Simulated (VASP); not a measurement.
# G0W0 gap of SiC (Moissanite 3C) against strain, part 3 of 4

Wanted: the deformation potential of the gap of SiC (Moissanite 3C), from G0W0. The cell is of the zinc-blende type, one of the forms listed for this formula. The start is a cell from a database of measured crystal structures.

VASP 6.6.1, plane waves and PAW; the level of theory is named at each step.

So far, quasiparticle gap on the mesh (eV): step 4 (G0W0) 2.15. Also gap on the k-mesh (eV): step 3 (empty bands) 1.35; step 5 (ground state of a strained cell, scale 0.94) 1.29.

## 7. G0W0, scale 0.94

This step: G0W0 on PBE; plane waves and PAW (Si_GW, C_GW) (VASP 6.6.1).

G0W0 on the strained cell, with unchanged settings.

Contents of INCAR:

```
SYSTEM = SiC
PREC = Accurate
ENCUT = 440
ISMEAR = 0
SIGMA = 0.01
LREAL = .FALSE.
GGA = PE
NBANDS = 88
ALGO = EVGW0
NELMGW = 1
ENCUTGW = 150
NOMEGA = 48
PRECFOCK = Fast
NBANDSGW = 16
LWAVE = .FALSE.
LCHARG = .FALSE.
```

Contents of POSCAR:

```
SiC
1.0
    0.0000000000      2.1345181309      2.1345181309
    2.1345181309      0.0000000000      2.1345181309
    2.1345181309      2.1345181309      0.0000000000
Si C
1 1
Direct
    0.0000000000      0.0000000000      0.0000000000
    0.7500000000      0.7500000000      0.7500000000
```

Contents of KPOINTS:

```
Automatic mesh
0
Gamma
6 6 6
0 0 0
```

The projector-augmented-wave data sets are Si_GW and C_GW (PBE family, release 64).

Started as:

```bash
$ mpirun -np 8 vasp_std
```

The program printed:

```text
[banner, memory and clock lines left out]
running    8 mpi-ranks, on    1 nodes
[...]
[... a notice as in an earlier step ...]

 [... a notice as in an earlier step ...]

 LDA part: xc-table for (Slater+PW92), standard interpolation
 found WAVECAR, reading the header
 POSCAR, INCAR and KPOINTS ok, starting setup
[...]
reading WAVECAR
 the WAVECAR file was read successfully
 initial charge from wavefunction
 available memory per node:     22.82 GB, setting MAXMEM to     23366

 The Fermi energy was updated, please check that it is located mid-gap
 values below the HOMO (VB) or above the LUMO (CB) will cause erroneous energies
 E-fermi :   9.1122

 calculate exact exchange contribution
 the WAVEDER file was read successfully
energies w=
    0.000    0.000    0.581    0.000    1.160    0.000    1.735    0.000
    2.302    0.000    2.862    0.000    3.412    0.000    3.952    0.000
    4.482    0.000    5.002    0.000    5.513    0.000    6.015    0.000
[...]
total number of BLAS operations        253.46 Gflops
NQ=  12   -0.3333    0.3333    0.0000,
|.........|.........|.........|.........|.........|.........|.........|.........
 performed       5586000 updates of chi_q(r,r)
 total number of BLAS operations        281.48 Gflops
NQ=  13    0.5000    0.5000    0.0000,
|.........|.........|.........|.........|.........|.........|.........|.........
 performed       5860000 updates of chi_q(r,r)
 total number of BLAS operations        300.07 Gflops
NQ=  14    0.5000    0.3333    0.1667,
|.........|.........|.........|.........|.........|.........|.........|.........
 performed       6568000 updates of chi_q(r,r)
 total number of BLAS operations        340.06 Gflops
NQ=  15   -0.3333    0.3333    0.1667,
|.........|.........|.........|.........|.........|.........|.........|.........
 performed       7231000 updates of chi_q(r,r)
 total number of BLAS operations        375.74 Gflops
NQ=  16   -0.3333    0.5000    0.1667,
|.........|.........|.........|.........|.........|.........|.........|.........
 performed       7767000 updates of chi_q(r,r)
 total number of BLAS operations        403.21 Gflops
 resolving degeneracies of screened two electron integrals

 calculate QP shifts <psi_nk| G(iteration)W_0 |psi_nk>: iteration 1
 entering main loop
```

It took 26 s on 8 MPI ranks of Intel Xeon 6975P-C (Granite Rapids), shared host; peak memory 1.3 GiB.

From OUTCAR (step 7):

```text
 QP shifts <psi_nk| G(iteration)W_0 |psi_nk>: iteration 1
 for sc-GW calculations column KS-energies equals QP-energies in previous step
 and V_xc(KS)=  KS-energies - (<T + V_ion + V_H > + <T+V_H+V_ion>^1  + <V_x>^1)
 k-point   1 :       0.0000    0.0000    0.0000
  band No.  KS-energies  QP-energies   sigma(KS)   V_xc(KS)     V^pw_x(r,r')   Z            occupation Imag(sigma)
      1      -7.4398      -8.5882     -14.4649     -12.8937     -22.0140       0.7309       2.0000       1.4671
      2       8.4680       7.8477     -15.7843     -14.9993     -17.7225       0.7901       2.0000       0.1016
      3       8.4680       7.8477     -15.7843     -14.9993     -17.7225       0.7901       2.0000       0.1016
      4       8.4680       7.8477     -15.7843     -14.9993     -17.7225       0.7901       2.0000       0.1016
      5      15.4215      15.9500     -12.5909     -13.2676      -7.3078       0.7810       0.0000      -0.1060
      6      16.2090      16.8043     -10.9801     -11.7283      -5.8476       0.7957       0.0000      -0.0960
      7      16.2090      16.8043     -10.9801     -11.7283      -5.8476       0.7957       0.0000      -0.0960
      8      16.2090      16.8043     -10.9801     -11.7283      -5.8476       0.7957       0.0000      -0.0960
    ...

[... 2 parts as in an earlier step ...]

[... 1 further part left out ...]
[key lines of the parts left out:]
E-fermi :   9.1122
```

The gap is now 2.130 eV, -23 meV against the unstrained cell.

## 8. Ground state of a strained cell, scale 0.97

This step: PBE; plane waves and PAW (Si_GW, C_GW) (VASP 6.6.1).

The volume is scaled by 0.97, at the same cutoff, mesh and band count, and the chain is run again.

Contents of INCAR:

```
SYSTEM = SiC
PREC = Accurate
ENCUT = 440
EDIFF = 1E-08
NELM = 100
ISMEAR = 0
SIGMA = 0.01
LREAL = .FALSE.
ALGO = Normal
GGA = PE
NBANDS = 10
LORBIT = 11
LWAVE = .TRUE.
LCHARG = .FALSE.
KPAR = 8
```

Contents of POSCAR:

```
SiC
1.0
    0.0000000000      2.1569883941      2.1569883941
    2.1569883941      0.0000000000      2.1569883941
    2.1569883941      2.1569883941      0.0000000000
Si C
1 1
Direct
    0.0000000000      0.0000000000      0.0000000000
    0.7500000000      0.7500000000      0.7500000000
```

KPOINTS is that of step 7.

Started as:

```bash
$ mpirun -np 8 vasp_std
```

The program printed:

```text
[... set-up lines as in an earlier step ...]
 entering main loop
       N       E                     dE             d eps       ncg     rms          rms(c)
DAV:   1     0.447093168346E+01    0.44709E+01   -0.47265E+03   358   0.750E+02
DAV:   2    -0.164455569698E+02   -0.20916E+02   -0.19287E+02   500   0.131E+02
DAV:   3    -0.169645549933E+02   -0.51900E+00   -0.51765E+00   394   0.167E+01
DAV:   4    -0.169740251110E+02   -0.94701E-02   -0.94597E-02   416   0.264E+00
[...]
DAV:  12    -0.150051166899E+02   -0.43097E-06   -0.10951E-06   392   0.102E-02    0.621E-04
DAV:  13    -0.150051167058E+02   -0.15912E-07   -0.34977E-08   410   0.171E-03    0.223E-04
DAV:  14    -0.150051167053E+02    0.53888E-09   -0.50094E-09   218   0.565E-04
   1 F= -.15005117E+02 E0= -.15005117E+02  d E =-.930818E-12
 writing wavefunctions
```

It took 2 s on 8 MPI ranks; peak memory 1.1 GiB; 10 s of CPU time.

Parts of OUTCAR (step 8):

```text
  Total        1.1769658      1.1769658      1.1769658     -0.0000000     -0.0000000      0.0000000
  in kB       93.9509119     93.9509119     93.9509119     -0.0000000     -0.0000000      0.0000000
  external PRESSURE =      93.9509119 kB  Pullay stress =       0.0000000 kB

 POSITION                                       TOTAL-FORCE (eV/Angst)
 -----------------------------------------------------------------------------------
      0.00000      0.00000      0.00000        -0.000000     -0.000000     -0.000000
      3.23548      3.23548      3.23548         0.000000      0.000000      0.000000
 -----------------------------------------------------------------------------------
    total drift:                                0.000000      0.000000     -0.000000

  FREE ENERGIE OF THE ION-ELECTRON SYSTEM (eV)
  ---------------------------------------------------
  free  energy   TOTEN  =       -15.0051167053 eV

  energy  without entropy=      -15.0051167053  energy(sigma->0) =      -15.00511671

[... 1 part as in an earlier step ...]

[... 2 further parts left out ...]
[key lines of the parts left out:]
E-fermi :   8.1586
```

The run ends at a pressure of 9.40 GPa.

## 9. Empty bands, scale 0.97

The empty bands are made again, for the run that follows.

Contents of INCAR:

```
SYSTEM = SiC
PREC = Accurate
ENCUT = 440
ISMEAR = 0
SIGMA = 0.01
LREAL = .FALSE.
GGA = PE
NBANDS = 88
ALGO = Exact
NELM = 1
LWAVE = .TRUE.
LCHARG = .FALSE.
LOPTICS = .TRUE.
NEDOS = 1000
CSHIFT = 0.1
```

POSCAR is that of step 8.

KPOINTS is that of step 8.

Started as:

```bash
$ mpirun -np 8 vasp_std
```

The program printed:

```text
[... set-up lines as in an earlier step ...]
 entering main loop
       N       E                     dE             d eps       ncg     rms          rms(c)
DIA:   1    -0.150051167081E+02   -0.15005E+02    0.00000E+00     0   0.000E+00
   1 F= -.15005117E+02 E0= -.15005117E+02  d E =-.263588E-61
 writing wavefunctions
 optical routines
 imaginary and real dielectric function
 recalculating local potential from charge density
 direction            1
 direction            2
 direction            3
```

Elapsed: 2.2 s, on 8 MPI ranks; peak memory 0.89 GiB.

From OUTCAR (step 9):

```text
  Total        1.1769376      1.1769376      1.1769376     -0.0000000      0.0000000      0.0000000
  in kB       93.9486591     93.9486591     93.9486591     -0.0000000      0.0000000      0.0000000
  external PRESSURE =      93.9486591 kB  Pullay stress =       0.0000000 kB

 POSITION                                       TOTAL-FORCE (eV/Angst)
 -----------------------------------------------------------------------------------
      0.00000      0.00000      0.00000         0.000000     -0.000000      0.000000
      3.23548      3.23548      3.23548        -0.000000      0.000000     -0.000000
 -----------------------------------------------------------------------------------
    total drift:                                0.000000      0.000000     -0.000000

  FREE ENERGIE OF THE ION-ELECTRON SYSTEM (eV)
  ---------------------------------------------------
  free  energy   TOTEN  =       -15.0051167081 eV

  energy  without entropy=      -15.0051167081  energy(sigma->0) =      -15.00511671

[... 2 parts as in an earlier step ...]

[... 1 further part left out ...]
[key lines of the parts left out:]
E-fermi :   8.2310
```

## 10. G0W0, scale 0.97

This step: G0W0 on PBE; plane waves and PAW (Si_GW, C_GW) (VASP 6.6.1).

Contents of INCAR:

```
SYSTEM = SiC
PREC = Accurate
ENCUT = 440
ISMEAR = 0
SIGMA = 0.01
LREAL = .FALSE.
GGA = PE
NBANDS = 88
ALGO = EVGW0
NELMGW = 1
ENCUTGW = 150
NOMEGA = 48
PRECFOCK = Fast
NBANDSGW = 16
LWAVE = .FALSE.
LCHARG = .FALSE.
```

POSCAR is that of step 9.

KPOINTS is that of step 9.

Started as:

```bash
$ mpirun -np 8 vasp_std
```

The program printed:

```text
[banner, memory and clock lines left out]
running    8 mpi-ranks, on    1 nodes
[...]
[... a notice as in an earlier step ...]

 [... a notice as in an earlier step ...]

 LDA part: xc-table for (Slater+PW92), standard interpolation
 found WAVECAR, reading the header
 POSCAR, INCAR and KPOINTS ok, starting setup
[...]
reading WAVECAR
 the WAVECAR file was read successfully
 initial charge from wavefunction
 available memory per node:     23.24 GB, setting MAXMEM to     23794

 The Fermi energy was updated, please check that it is located mid-gap
 values below the HOMO (VB) or above the LUMO (CB) will cause erroneous energies
 E-fermi :   8.7751

 calculate exact exchange contribution
 the WAVEDER file was read successfully
energies w=
    0.000    0.000    0.575    0.000    1.147    0.000    1.714    0.000
    2.275    0.000    2.828    0.000    3.372    0.000    3.905    0.000
    4.429    0.000    4.943    0.000    5.448    0.000    5.944    0.000
[...]
total number of BLAS operations        266.06 Gflops
NQ=  12   -0.3333    0.3333    0.0000,
|.........|.........|.........|.........|.........|.........|.........|.........
 performed       5586000 updates of chi_q(r,r)
 total number of BLAS operations        299.88 Gflops
NQ=  13    0.5000    0.5000    0.0000,
|.........|.........|.........|.........|.........|.........|.........|.........
 performed       5860000 updates of chi_q(r,r)
 total number of BLAS operations        318.48 Gflops
NQ=  14    0.5000    0.3333    0.1667,
|.........|.........|.........|.........|.........|.........|.........|.........
 performed       6568000 updates of chi_q(r,r)
 total number of BLAS operations        358.47 Gflops
NQ=  15   -0.3333    0.3333    0.1667,
|.........|.........|.........|.........|.........|.........|.........|.........
 performed       7231000 updates of chi_q(r,r)
 total number of BLAS operations        399.56 Gflops
NQ=  16   -0.3333    0.5000    0.1667,
|.........|.........|.........|.........|.........|.........|.........|.........
 performed       7767000 updates of chi_q(r,r)
 total number of BLAS operations        432.80 Gflops
 resolving degeneracies of screened two electron integrals

 calculate QP shifts <psi_nk| G(iteration)W_0 |psi_nk>: iteration 1
 entering main loop
```

It took 26 s on 8 MPI ranks; peak memory 1.3 GiB.

From OUTCAR (step 10):

```text
 QP shifts <psi_nk| G(iteration)W_0 |psi_nk>: iteration 1
 for sc-GW calculations column KS-energies equals QP-energies in previous step
 and V_xc(KS)=  KS-energies - (<T + V_ion + V_H > + <T+V_H+V_ion>^1  + <V_x>^1)
 k-point   1 :       0.0000    0.0000    0.0000
  band No.  KS-energies  QP-energies   sigma(KS)   V_xc(KS)     V^pw_x(r,r')   Z            occupation Imag(sigma)
      1      -7.5396      -8.6622     -14.3612     -12.8132     -21.8506       0.7252       2.0000       1.4385
      2       8.1159       7.5076     -15.6734     -14.9014     -17.5733       0.7880       2.0000       0.1003
      3       8.1159       7.5076     -15.6734     -14.9014     -17.5733       0.7880       2.0000       0.1003
      4       8.1159       7.5076     -15.6734     -14.9014     -17.5733       0.7880       2.0000       0.1003
      5      14.6966      15.2212     -12.5495     -13.2219      -7.3495       0.7802       0.0000      -0.1010
      6      15.6270      16.2058     -10.9026     -11.6319      -5.8014       0.7936       0.0000      -0.0959
      7      15.6270      16.2058     -10.9026     -11.6319      -5.8014       0.7936       0.0000      -0.0959
      8      15.6270      16.2058     -10.9026     -11.6319      -5.8014       0.7936       0.0000      -0.0959
    ...

[... 2 parts as in an earlier step ...]

[... 1 further part left out ...]
[key lines of the parts left out:]
E-fermi :   8.7751
```

The gap is now 2.143 eV, -10 meV against the unstrained cell.

## 11. Ground state of a strained cell, scale 1.03

This step: PBE; plane waves and PAW (Si_GW, C_GW) (VASP 6.6.1).

The volume is scaled by 1.03, at the same cutoff, mesh and band count, and the chain is run again.

Contents of INCAR:

```
SYSTEM = SiC
PREC = Accurate
ENCUT = 440
EDIFF = 1E-08
NELM = 100
ISMEAR = 0
SIGMA = 0.01
LREAL = .FALSE.
ALGO = Normal
GGA = PE
NBANDS = 10
LORBIT = 11
LWAVE = .TRUE.
LCHARG = .FALSE.
KPAR = 8
```

Contents of POSCAR:

```
SiC
1.0
    0.0000000000      2.2005756606      2.2005756606
    2.2005756606      0.0000000000      2.2005756606
    2.2005756606      2.2005756606      0.0000000000
Si C
1 1
Direct
    0.0000000000      0.0000000000      0.0000000000
    0.7500000000      0.7500000000      0.7500000000
```

KPOINTS is that of step 10.

Started as:

```bash
$ mpirun -np 8 vasp_std
```

The program printed:

```text
[... set-up lines as in an earlier step ...]
 entering main loop
       N       E                     dE             d eps       ncg     rms          rms(c)
DAV:   1     0.290361202428E+01    0.29036E+01   -0.46157E+03   394   0.774E+02
DAV:   2    -0.163484747864E+02   -0.19252E+02   -0.18184E+02   466   0.133E+02
DAV:   3    -0.168246219055E+02   -0.47615E+00   -0.47501E+00   382   0.155E+01
DAV:   4    -0.168323499484E+02   -0.77280E-02   -0.77259E-02   440   0.243E+00
[...]
DAV:  12    -0.150343333215E+02   -0.46712E-06   -0.12680E-06   392   0.108E-02    0.599E-04
DAV:  13    -0.150343333527E+02   -0.31199E-07   -0.40598E-08   422   0.182E-03    0.218E-04
DAV:  14    -0.150343333445E+02    0.81917E-08   -0.48965E-09   232   0.558E-04
   1 F= -.15034333E+02 E0= -.15034333E+02  d E =-.311372E-11
 writing wavefunctions
```

It took 2 s on 8 MPI ranks; peak memory 1 GiB; 11 s of CPU time.

From OUTCAR (step 11):

```text
  Total       -0.5426361     -0.5426361     -0.5426361      0.0000000      0.0000000     -0.0000000
  in kB      -40.7925060    -40.7925060    -40.7925060      0.0000000      0.0000000     -0.0000000
  external PRESSURE =     -40.7925060 kB  Pullay stress =       0.0000000 kB

 POSITION                                       TOTAL-FORCE (eV/Angst)
 -----------------------------------------------------------------------------------
      0.00000      0.00000      0.00000         0.000000      0.000000     -0.000000
      3.30086      3.30086      3.30086        -0.000000     -0.000000      0.000000
 -----------------------------------------------------------------------------------
    total drift:                                0.000000      0.000000     -0.000000

  FREE ENERGIE OF THE ION-ELECTRON SYSTEM (eV)
  ---------------------------------------------------
  free  energy   TOTEN  =       -15.0343333445 eV

  energy  without entropy=      -15.0343333445  energy(sigma->0) =      -15.03433334

[... 1 part as in an earlier step ...]

[... 2 further parts left out ...]
[key lines of the parts left out:]
E-fermi :   7.5010
```

The run ends at a pressure of -4.08 GPa.

## 12. Empty bands, scale 1.03

The empty bands are made again, for the run that follows.

Contents of INCAR:

```
SYSTEM = SiC
PREC = Accurate
ENCUT = 440
ISMEAR = 0
SIGMA = 0.01
LREAL = .FALSE.
GGA = PE
NBANDS = 88
ALGO = Exact
NELM = 1
LWAVE = .TRUE.
LCHARG = .FALSE.
LOPTICS = .TRUE.
NEDOS = 1000
CSHIFT = 0.1
```

POSCAR is that of step 11.

KPOINTS is that of step 11.

Started as:

```bash
$ mpirun -np 8 vasp_std
```

The program printed:

```text
[... set-up lines as in an earlier step ...]
 entering main loop
       N       E                     dE             d eps       ncg     rms          rms(c)
DIA:   1    -0.150343333480E+02   -0.15034E+02    0.00000E+00     0   0.000E+00
   1 F= -.15034333E+02 E0= -.15034333E+02  d E =-.712718E-13
 writing wavefunctions
 optical routines
 imaginary and real dielectric function
 recalculating local potential from charge density
 direction            1
 direction            2
 direction            3
```

Elapsed: 2.2 s, on 8 MPI ranks; peak memory 0.88 GiB; 12 s of CPU time.

Parts of OUTCAR (step 12):

```text
  Total       -0.5426992     -0.5426992     -0.5426992     -0.0000000      0.0000000     -0.0000000
  in kB      -40.7972464    -40.7972464    -40.7972464     -0.0000000      0.0000000     -0.0000000
  external PRESSURE =     -40.7972464 kB  Pullay stress =       0.0000000 kB

 POSITION                                       TOTAL-FORCE (eV/Angst)
 -----------------------------------------------------------------------------------
      0.00000      0.00000      0.00000        -0.000000      0.000000      0.000000
      3.30086      3.30086      3.30086         0.000000     -0.000000     -0.000000
 -----------------------------------------------------------------------------------
    total drift:                                0.000000      0.000000      0.000000

  FREE ENERGIE OF THE ION-ELECTRON SYSTEM (eV)
  ---------------------------------------------------
  free  energy   TOTEN  =       -15.0343333480 eV

  energy  without entropy=      -15.0343333480  energy(sigma->0) =      -15.03433335

[... 2 parts as in an earlier step ...]

[... 1 further part left out ...]
[key lines of the parts left out:]
E-fermi :   7.5054
```

[end of part 3 of 4]

[Lines on the potential files, build, host, timing and source positions are cut from VASP's logs without a mark.]

[Logs are printed without paths, hosts, clocks, repeated set-up lines and the standing remarks that a program may print on its own settings, such as how far it seeks lower states.]

[Hosts, paths, dates, database ids (printed as entryN), source tags and the programs' standing remarks are cut or masked in the printed files.]

[Pressures printed for these runs are not shown converged in the cutoff: they can be off by several GPa and have the wrong sign.]

[In band tables of VASP the shares of atoms and orbitals are scaled to a sum of 1 inside the atoms' spheres.]
